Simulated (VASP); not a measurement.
# HfBe2 (P6/mmm) in VASP: a series of runs, part 2 of 2

VASP 6.6.1. Earlier steps stand in the parts before.

## 4. Single point, PBEsol

This run uses another cell than the first one, of 13.07 Å³/atom, 1.064 times its volume.

Contents of INCAR:

```
SYSTEM = HfBe2
  PREC = Accurate
  ENCUT = 520
  EDIFF = 1E-6
  ISMEAR = 1
  SIGMA = 0.05
  LREAL = .False.
  LASPH = .True.
  NELM = 80
  ALGO = Normal
  ISIF = 2
  LWAVE = .False.
  LCHARG = .True.
  GGA = PS
  LELF = .True.
  LVHAR = .True.
  NBANDS = 14
```

Contents of KPOINTS:

```
regular mesh
0
Gamma
  9 9 9
  0 0 0
```

Contents of POSCAR:

```
HfBe2
1.0
    3.7795000000      0.0000000000      0.0000000000
   -1.8897500000      3.2731400000      0.0000000000
    0.0000000000      0.0000000000      3.1699600000
Hf Be
1 2
Direct
    0.0000000000      0.0000000000      0.0000000000
    0.3333333333      0.6666666667      0.5000000000
    0.6666666667      0.3333333333      0.5000000000
```

Potentials or basis: VASP PAW PBE potentials, release 64 (Hf_pv, Be).

Command:

```
> cat potpaw_PBE.64/Hf_pv/POTCAR potpaw_PBE.64/Be/POTCAR > POTCAR
> mpirun -np 1 vasp_std > vasp.out
```

OUTCAR:

```text
SYSTEM = HfBe2
   PREC = Accurate
   ENCUT = 520
   EDIFF = 1E-6
   ISMEAR = 1
   LREAL = .False.
   LASPH = .True.
   NELM = 80
   ISIF = 2
   GGA = PS

 ion  position               nearest neighbor table
   1  0.000  0.000  0.000-   2 2.70   2 2.70   3 2.70   3 2.70   2 2.70   3 2.70   2 2.70   3 2.70
                             3 2.70   3 2.70   2 2.70   2 2.70
   2  0.333  0.667  0.500-   3 2.18   3 2.18   3 2.18   1 2.70   1 2.70   1 2.70   1 2.70   1 2.70
                             1 2.70
   3  0.667  0.333  0.500-   2 2.18   2 2.18   2 2.18   1 2.70   1 2.70   1 2.70   1 2.70   1 2.70
                             1 2.70

  LATTYP: Found a hexagonal cell.
 ALAT       =     3.7795000000
 C/A-ratio  =     0.8387246990

  Lattice vectors:

 A1 = (   3.7795000000,   0.0000000000,   0.0000000000)
 A2 = (  -1.8897500000,   3.2731400000,   0.0000000000)
 A3 = (   0.0000000000,   0.0000000000,   3.1699600000)

Analysis of symmetry for initial positions (statically):
=====================================================================
 Subroutine PRICEL returns:
 Original cell was already a primitive cell.

 Routine SETGRP: Setting up the symmetry group for a
 hexagonal supercell.

 Subroutine GETGRP returns: Found 24 space group operations
 (whereof 24 operations were pure point group operations)
 out of a pool of 24 trial point group operations.

The static configuration has the point symmetry D_6h.

Analysis of symmetry for dynamics (positions and initial velocities):
=====================================================================
 Subroutine PRICEL returns:
 Original cell was already a primitive cell.

 Routine SETGRP: Setting up the symmetry group for a
 hexagonal supercell.

 Subroutine GETGRP returns: Found 24 space group operations
 (whereof 24 operations were pure point group operations)
 out of a pool of 24 trial point group operations.

The dynamic configuration has the point symmetry D_6h.

 Subroutine INISYM returns: Found 24 space group operations
 (whereof 24 operations are pure point group operations),
 and found     1 'primitive' translations

----------------------------------------------------------------------------------------

                                     Primitive cell

  volume of cell :      39.2150

  direct lattice vectors                    reciprocal lattice vectors
     3.779500000  0.000000000  0.000000000     0.264585263  0.152758513  0.000000000
    -1.889750000  3.273140000  0.000000000     0.000000000  0.305517026  0.000000000
     0.000000000  0.000000000  3.169960000     0.000000000  0.000000000  0.315461394

  length of vectors
     3.779500000  3.779497390  3.169960000     0.305516815  0.305517026  0.315461394

  position of ions in fractional coordinates (direct lattice)
     0.000000000  0.000000000  0.000000000
     0.333333333  0.666666667  0.500000000
     0.666666667  0.333333333  0.500000000

  ion indices of the primitive-cell ions
   primitive index   ion index
                 1           1
                 2           2
                 3           3

----------------------------------------------------------------------------------------

 KPOINTS: regular mesh

Automatic generation of k-mesh.
[... 27 lines left out ...]
  0.444444 -0.000000  0.000000      6.000000
  0.111111  0.111111  0.000000      6.000000
[... 16 lines left out ...]
  0.333333  0.222222  0.111111     24.000000
  0.333333  0.333333  0.111111      4.000000
 [... further k-points ...]
   k-points           NKPTS =     60   k-points in BZ     NKDIM =     60   number of bands    NBANDS=     14
   number of dos      NEDOS =    301   number of ions     NIONS =      3
   total plane-waves  NPLWV =  18816
   dimension x,y,z NGX =    28 NGY =   28 NGZ =   24
   dimension x,y,z NGXF=    56 NGYF=   56 NGZF=   48
   ions per type =               1   2
   NGX,Y,Z   is equivalent  to a cutoff of  12.32, 12.32, 12.59 a.u.
   NGXF,Y,Z  is equivalent  to a cutoff of  24.63, 24.63, 25.17 a.u.
 SYSTEM =  HfBe2
   PREC   = accura    normal or accurate (medium, high low for compatibility)
   ISTART =      0    job   : 0-new  1-cont  2-samecut
   ICHARG =      2    charge: 1-file 2-atom 10-const
   ISPIN  =      1    spin polarized calculation?
   LNONCOLLINEAR =      F non collinear calculations
   LSORBIT =      F    spin-orbit coupling
   LASPH  =      T    aspherical Exc in radial PAW
   ENCUT  =  520.0 eV  38.22 Ry    6.18 a.u.   7.03  7.03  5.89*2*pi/ulx,y,z
   NELM   =     80;   NELMIN=  2; NELMDL= -5     # of ELM steps
   EDIFF  = 0.1E-05   stopping-criterion for ELM
   LREAL  =      F    real-space projection
   EDIFFG = 0.1E-04   stopping-criterion for IOM
   NSW    =      0    number of steps for IOM
   IBRION =     -1    ionic relax: 0-MD 1-quasi-New 2-CG
   NFREE  =      0    steps in history (QN), initial steepest desc. (CG)
   ISIF   =      2    stress and relaxation
   ISYM   =      2    0-nonsym 1-usesym 2-fastsym
   POTIM  = 0.5000    time-step for ionic-motion
   TEBEG  =    0.0;   TEEND  =   0.0 temperature during run
   PSTRESS=    0.0 pullay stress
   NELECT =      14.0000    total number of electrons
   NUPDOWN=      -1.0000    fix difference up-down
   EMIN   =  10.00;   EMAX   =-10.00  energy-range for DOS
   EFERMI =   0.00;   METHOD = LEGACY
   ISMEAR =     1;   SIGMA  =   0.05  broadening in eV -4-tet -1-fermi 0-gaus
   EFERMI_NEDOS =   21; number of points for ismear=-14 and -15
   IALGO  =     38    algorithm
   IMIX   =      4    mixing-type and parameters
     AMIX     =   0.40;   BMIX     =  1.00
     AMIX_MAG =   1.60;   BMIX_MAG =  1.00
  volume/ion in A,a.u.               =      13.07        88.21
  Fermi-wavevector in a.u.,A,eV,Ry     =   1.161359  2.194651 18.350932  1.348755
  Thomas-Fermi vector in A             =   2.297932
   LORBIT       =      0    0 simple, 1 ext, 2 COOP (PROOUT), +10 PAW based schemes
   GGA     = PS    functional components
   LHFCALC =     F    Hartree Fock is set to
   AEXX    =    0.0000 exact exchange contribution
   IVDW    =     0    specifies the selected vdW correction
   LEPSILON=     F    determine dielectric tensor
   LRPA    =     F    only Hartree local field effects (RPA)
 non-spin polarized calculation
 Methfessel and Paxton  Order N= 1 SIGMA  =   0.05
  energy-cutoff  :      520.00
  volume of cell :       39.22
 maximum number of plane-waves:      1064
   NGX = 15   NGY = 15   NGZ = 11

 number of electron      13.9999998 magnetization

 Free energy of the ion-electron system (eV)
  ---------------------------------------------------
  ext. energy  EPLUGINS =         0.00000000
  ---------------------------------------------------
  free energy    TOTEN  =       -18.98019906 eV

  energy without entropy =      -18.97991571  energy(sigma->0) =      -18.98010461

 E-fermi :   4.4035     XC(G=0): -10.9672

 val. band max:        4.4010526694   @ k =   0.1111   0.0000   0.4444
 cond. band min:       4.4222822593   @ k =   0.1111   0.0000   0.3333
 fundamental gap:      0.0212295899
 Fermi energy:         4.4035101239

 k-point     1 :       0.0000    0.0000    0.0000
  band No.  band energies     occupation
      1     -25.4451      2.00000
      2     -25.4450      2.00000
      3     -25.1705      2.00000
      4      -3.6028      2.00000
      5       3.4017      2.00000
      6       3.4017      2.00000
      7       3.9828      2.00000
      8       8.2587      0.00000
      9       8.9860      0.00000
     10       8.9860      0.00000
     11      10.1117      0.00000
     12      10.1117      0.00000
     13      10.5644      0.00000
     14      12.8541      0.00000
[... 377 lines left out ...]
      1     -25.5218      2.00000
      2     -25.5218      2.00000
      3     -25.2087      2.00000
      4       0.5538      2.00000
      5       0.7336      2.00000
      6       0.7336      2.00000
      7       5.8322      0.00000
      8       5.8322      0.00000
      9       6.7347      0.00000
     10       8.5118      0.00000
     11       8.5118      0.00000
     12      14.3291      0.00000
     13      14.3291      0.00000
     14      14.3590      0.00000

 [... further k-points ...]
[... 5 lines left out ...]
  --------------------------------------------------------------------------------------
  -------------------------------------------------------------------------------------
  Total       -0.4905944     -0.4905935     -0.7152808     -0.0000000     -0.0000000      0.0000000
  in kB      -20.0438182    -20.0437813    -29.2236489     -0.0000000     -0.0000000      0.0000000
  external PRESSURE =     -23.1037494 kB  Pullay stress =       0.0000000 kB

 VOLUME and BASIS-vectors are now :
 -----------------------------------------------------------------------------
  energy-cutoff  :      520.00
  volume of cell :       39.22
      direct lattice vectors                 reciprocal lattice vectors
     3.779500000  0.000000000  0.000000000     0.264585263  0.152758513  0.000000000
    -1.889750000  3.273140000  0.000000000     0.000000000  0.305517026  0.000000000
     0.000000000  0.000000000  3.169960000     0.000000000  0.000000000  0.315461394

 POSITION                                       TOTAL-FORCE (eV/Angst)
 -----------------------------------------------------------------------------------
      0.00000      0.00000      0.00000        -0.000000      0.000000     -0.000000
     -0.00000      2.18209      1.58498        -0.000000      0.000000     -0.000000
      1.88975      1.09105      1.58498         0.000000     -0.000000      0.000000
 -----------------------------------------------------------------------------------
    total drift:                               -0.000000      0.000000      0.000000

  FREE ENERGIE OF THE ION-ELECTRON SYSTEM (eV)
  ---------------------------------------------------
  free  energy   TOTEN  =       -18.9801990631 eV

  energy  without entropy=      -18.9799157083  energy(sigma->0) =      -18.98010461
```

OSZICAR:

```text
N       E                     dE             d eps       ncg     rms          rms(c)
DAV:   1     0.204353217008E+02    0.20435E+02   -0.70533E+03  1680   0.902E+02
DAV:   2    -0.195845411969E+02   -0.40020E+02   -0.37772E+02  2174   0.191E+02
DAV:   3    -0.208318483736E+02   -0.12473E+01   -0.12349E+01  2280   0.244E+01
DAV:   4    -0.208424936266E+02   -0.10645E-01   -0.10640E-01  1996   0.283E+00
DAV:   5    -0.208426186532E+02   -0.12503E-03   -0.12502E-03  2278   0.263E-01    0.491E+01
DAV:   6    -0.191417357456E+02    0.17009E+01   -0.23104E+00  2022   0.887E+00    0.349E+01
DAV:   7    -0.190649901470E+02    0.76746E-01   -0.12731E+00  2130   0.679E+00    0.643E+00
DAV:   8    -0.189849895003E+02    0.80001E-01   -0.37562E-01  1860   0.362E+00    0.884E-01
DAV:   9    -0.189802961208E+02    0.46934E-02   -0.25182E-02  2014   0.116E+00    0.385E-01
DAV:  10    -0.189802113551E+02    0.84766E-04   -0.11610E-03  2190   0.216E-01    0.341E-01
DAV:  11    -0.189801986042E+02    0.12751E-04   -0.86906E-05  2106   0.576E-02    0.410E-02
DAV:  12    -0.189801990631E+02   -0.45882E-06   -0.64147E-06  2148   0.156E-02
   1 F= -.18980199E+02 E0= -.18980105E+02  d E =-.283355E-03
```

It took 15 s on 1 thread of Intel Xeon Platinum 8375C at 2.90GHz (Ice Lake), shared host; peak memory 0.17 GiB.

Results:

* Free energy: -18.9802 eV
* Pressure: -2.3 GPa
* Band gap on the k mesh: zero (band 7 reaches 6.51 eV, above the bottom of band 8 at 3.61 eV)

Caveat: the PAW data sets were made with another functional, which shifts forces and pressure a little; spin-orbit coupling is left out, which moves the levels of the heavy elements.

## 5. The runs side by side

```csv
cell,gap on the mesh (eV),pressure (GPa)
"a = 3.702, b = 3.702, c = 3.105 Å, angles 90.0, 90.0, 120.0°, 3 atoms",none,6.4
"a = 3.741, b = 3.741, c = 3.138 Å, angles 90.0, 90.0, 120.0°, 3 atoms",none,1.7
"a = 3.780, b = 3.779, c = 3.170 Å, angles 90.0, 90.0, 120.0°, 3 atoms",none,-2.3
```

Alike in all rows: task single point; level PBEsol; potentials or basis VASP PAW PBE potentials, release 64 (Hf_pv, Be); no spin polarisation; k mesh 9 × 9 × 9; cutoff (eV) 520; smearing methfessel-paxton 0.05 eV.

Caveats: the PAW data sets were made with another functional, which shifts forces and pressure a little; spin-orbit coupling is left out, which moves the levels of the heavy elements.

Total energies depend on the potentials used, so only differences within one code and one set of settings carry meaning.
